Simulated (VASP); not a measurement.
# BaAs2Ru2: how cutoff and mesh change the relaxed cell, part 2 of 2

How far does the relaxed cell of BaAs2Ru2 depend on cutoff and k mesh? The starting structure is a computed structure from the Materials Project. The first relaxation on each setting starts from this cell expanded by 3 % in volume.

VASP 6.6.1.

Results so far: reference 20.87 Å³ an atom; a cutoff of 240 eV 20.24 Å³ an atom; a 6×6×6 mesh 20.88 Å³ an atom.

### Step 5. Relaxation with a cutoff of 600 eV

Level of this step: PBEsol; plane waves and PAW (Ba_sv, Ru_pv, As) (VASP).

Against step 2 the input has ENCUT = 600. This run starts from the cell of an earlier relaxation, which isn't shown; the restart sets up the plane waves anew.

INCAR reads:

```
SYSTEM = BaAs2Ru2
PREC = Accurate
ENCUT = 600
EDIFF = 1E-06
NELM = 100
ISMEAR = 1
SIGMA = 0.15
LREAL = .FALSE.
ALGO = Normal
GGA = PS
NBANDS = 30
LASPH = .TRUE.
LORBIT = 11
LWAVE = .FALSE.
LCHARG = .FALSE.
KPAR = 8
IBRION = 2
NSW = 50
ISIF = 3
EDIFFG = -0.006
```

POSCAR reads:

```
BaAs2Ru2
1.0
   -2.0749409374      2.0749409374      6.0606104598
    2.0749409374     -2.0749409374      6.0606104598
    2.0749409374      2.0749409374     -6.0606104598
Ba Ru As
1 2 2
Direct
    0.0000000000      0.0000000000      0.0000000000
    0.2500000000      0.7500000000      0.5000000000
    0.7500000000      0.2500000000      0.5000000000
    0.3513508684      0.3513508684      0.0000000000
    0.6486491316      0.6486491316      0.0000000000
```

KPOINTS reads:

```
Automatic mesh
0
Gamma
10 10 10
0 0 0
```

PAW data sets: Ba_sv, Ru_pv and As (PBE family, release 64).

Command:

```console
$ mpirun -np 8 vasp_std
```

Output:

```text
[... set-up lines as in an earlier step ...]
 entering main loop
       N       E                     dE             d eps       ncg     rms          rms(c)
DAV:   1     0.460182702801E+03    0.46018E+03   -0.27971E+04  6232   0.171E+03
DAV:   2    -0.137221365542E+02   -0.47390E+03   -0.45624E+03  7060   0.422E+02
DAV:   3    -0.367567595896E+02   -0.23035E+02   -0.22331E+02  8118   0.847E+01
DAV:   4    -0.372634094682E+02   -0.50665E+00   -0.50479E+00  7960   0.106E+01
[...]
DAV:  12    -0.360806291658E+02   -0.75338E-05   -0.34874E-05  7338   0.321E-02    0.164E-02
DAV:  13    -0.360806268724E+02    0.22934E-05   -0.85674E-06  6422   0.203E-02    0.264E-03
DAV:  14    -0.360806267116E+02    0.16085E-06   -0.13101E-06  4652   0.569E-03
   1 F= -.36080627E+02 E0= -.36081200E+02  d E =-.360806E+02
[...]
reached required accuracy - stopping structural energy minimisation
```

Elapsed: 80 s, on 8 MPI ranks of AMD EPYC 9R45, shared host; peak memory 5.2 GiB; 9.4 min of CPU time.

OUTCAR, selected parts (step 5):

```text
  Total       -0.0127828     -0.0127828     -0.0084987      0.0000000      0.0000000      0.0000000
  in kB       -0.1962225     -0.1962225     -0.1304599      0.0000000      0.0000000      0.0000000
  external PRESSURE =      -0.1743016 kB  Pullay stress =       0.0000000 kB

 POSITION                                       TOTAL-FORCE (eV/Angst)
 -----------------------------------------------------------------------------------
      0.00000      0.00000      0.00000        -0.000000     -0.000000     -0.000000
      2.07494      0.00000      3.03031        -0.000000     -0.000000      0.000000
      0.00000      2.07494      3.03031        -0.000000     -0.000000     -0.000000
      0.00000      0.00000      4.25880        -0.000000     -0.000000      0.004965
      0.00000      0.00000      7.86242         0.000000      0.000000     -0.004965
 -----------------------------------------------------------------------------------
    total drift:                               -0.000000      0.000000      0.000000

  FREE ENERGIE OF THE ION-ELECTRON SYSTEM (eV)
  ---------------------------------------------------
  free  energy   TOTEN  =       -36.0806267116 eV

  energy  without entropy=      -36.0823472573  energy(sigma->0) =      -36.08120023

[... 2 parts as in an earlier step ...]

[... 2 further parts left out ...]
[key lines of the parts left out:]
E-fermi :   6.6342
```

With a cutoff of 600 eV the cell ends at 20.875 Å³ an atom, +0.02 % from the reference.

### Step 6. Relaxation with a 14×14×14 mesh

Against step 2 the input has a 14×14×14 mesh. This run starts from the cell of an earlier relaxation, which isn't shown; the restart sets up the plane waves anew.

Changes to INCAR since step 5:

```diff
@@ -2,3 +2,3 @@
 PREC = Accurate
-ENCUT = 600
+ENCUT = 450
 EDIFF = 1E-06
```

POSCAR reads:

```
BaAs2Ru2
1.0
   -2.0742548327      2.0742548327      6.0643252273
    2.0742548327     -2.0742548327      6.0643252273
    2.0742548327      2.0742548327     -6.0643252273
Ba Ru As
1 2 2
Direct
    0.0000000000      0.0000000000      0.0000000000
    0.2500000000      0.7500000000      0.5000000000
    0.7500000000      0.2500000000      0.5000000000
    0.3513505152      0.3513505152      0.0000000000
    0.6486494848      0.6486494848      0.0000000000
```

KPOINTS reads:

```
Automatic mesh
0
Gamma
14 14 14
0 0 0
```

Command:

```console
$ mpirun -np 8 vasp_std
```

Output:

```text
[... set-up lines as in an earlier step ...]
 entering main loop
       N       E                     dE             d eps       ncg     rms          rms(c)
DAV:   1     0.385497798284E+03    0.38550E+03   -0.24231E+04 16040   0.137E+03
DAV:   2    -0.169669304149E+02   -0.40246E+03   -0.38552E+03 17142   0.371E+02
DAV:   3    -0.368368128687E+02   -0.19870E+02   -0.19250E+02 19518   0.749E+01
DAV:   4    -0.372603139849E+02   -0.42350E+00   -0.42193E+00 18872   0.943E+00
[...]
DAV:  12    -0.360772400131E+02   -0.74819E-05   -0.35219E-05 17476   0.322E-02    0.167E-02
DAV:  13    -0.360772376998E+02    0.23133E-05   -0.87096E-06 15258   0.204E-02    0.273E-03
DAV:  14    -0.360772375443E+02    0.15546E-06   -0.13151E-06 11192   0.569E-03
   1 F= -.36077238E+02 E0= -.36077473E+02  d E =-.360772E+02
[...]
reached required accuracy - stopping structural energy minimisation
```

Run time: 97 s. Hardware: 8 MPI ranks; peak memory 6.1 GiB; 13 min of CPU time.

Parts of OUTCAR (step 6):

```text
  Total        0.0117630      0.0117630     -0.0247173      0.0000000      0.0000000      0.0000000
  in kB        0.1805765      0.1805765     -0.3794413      0.0000000      0.0000000      0.0000000
  external PRESSURE =      -0.0060961 kB  Pullay stress =       0.0000000 kB

 POSITION                                       TOTAL-FORCE (eV/Angst)
 -----------------------------------------------------------------------------------
      0.00000      0.00000      0.00000         0.000000      0.000000     -0.000000
      2.07425     -0.00000      3.03216         0.000000      0.000000     -0.000000
     -0.00000      2.07425      3.03216         0.000000      0.000000     -0.000000
      0.00000      0.00000      4.26141        -0.000000     -0.000000      0.005776
      0.00000      0.00000      7.86724         0.000000      0.000000     -0.005776
 -----------------------------------------------------------------------------------
    total drift:                                0.000000     -0.000000      0.000000

  FREE ENERGIE OF THE ION-ELECTRON SYSTEM (eV)
  ---------------------------------------------------
  free  energy   TOTEN  =       -36.0772375443 eV

  energy  without entropy=      -36.0779435820  energy(sigma->0) =      -36.07747289

[... 1 part as in an earlier step ...]

[... 3 further parts left out ...]
[key lines of the parts left out:]
E-fermi :   6.6410
```

With a 14×14×14 mesh the cell ends at 20.874 Å³ an atom, +0.01 % from the reference.

### Step 7. Comparison

```csv
run,volume (Å³/atom),change (%),pressure left (GPa),core minutes
reference,20.871,-,0.0,49.7
a cutoff of 240 eV,20.24,-3.02,-0.02,24.3
a 6×6×6 mesh,20.875,0.02,0.01,25.9
a cutoff of 600 eV,20.875,0.02,-0.02,84.0
a 14×14×14 mesh,20.874,0.01,0.0,111.0
```

Core minutes are wall time times ranks, summed over the relaxations behind a row (those for a bulk modulus apart), on shared hosts.

### Step 8. Summary of results

```
volume of the reference                          : 20.87 Å³/atom
volume against the reference, a cutoff of 240 eV : -3.02 %
volume against the reference, a 6×6×6 mesh       : +0.02 %
volume against the reference, a cutoff of 600 eV : +0.02 %
volume against the reference, a 14×14×14 mesh    : +0.01 %
```

**Reading.** The volume moves most with a cutoff of 240 eV: -3.02 %, a by -0.5 % and c by -2.0 % against the reference (450 eV, 10×10×10 mesh). On finer settings it changes by +0.02 % with a cutoff of 600 eV and +0.01 % with a 14×14×14 mesh. A cell that shrinks at the lower cutoff is the usual mark of Pulay stress, the error that a plane-wave basis makes when it is kept while the volume changes. Further runs on this material are not shown.

[Lines on the potential files, build, host, timing and source positions are cut from VASP's logs without a mark.]

[Logs are printed without paths, hosts, clocks, repeated set-up lines and the standing remarks that a program may print on its own settings, such as how far it seeks lower states.]

[Hosts, paths, dates, database ids (printed as entryN), source tags and the programs' standing remarks are cut or masked in the printed files.]
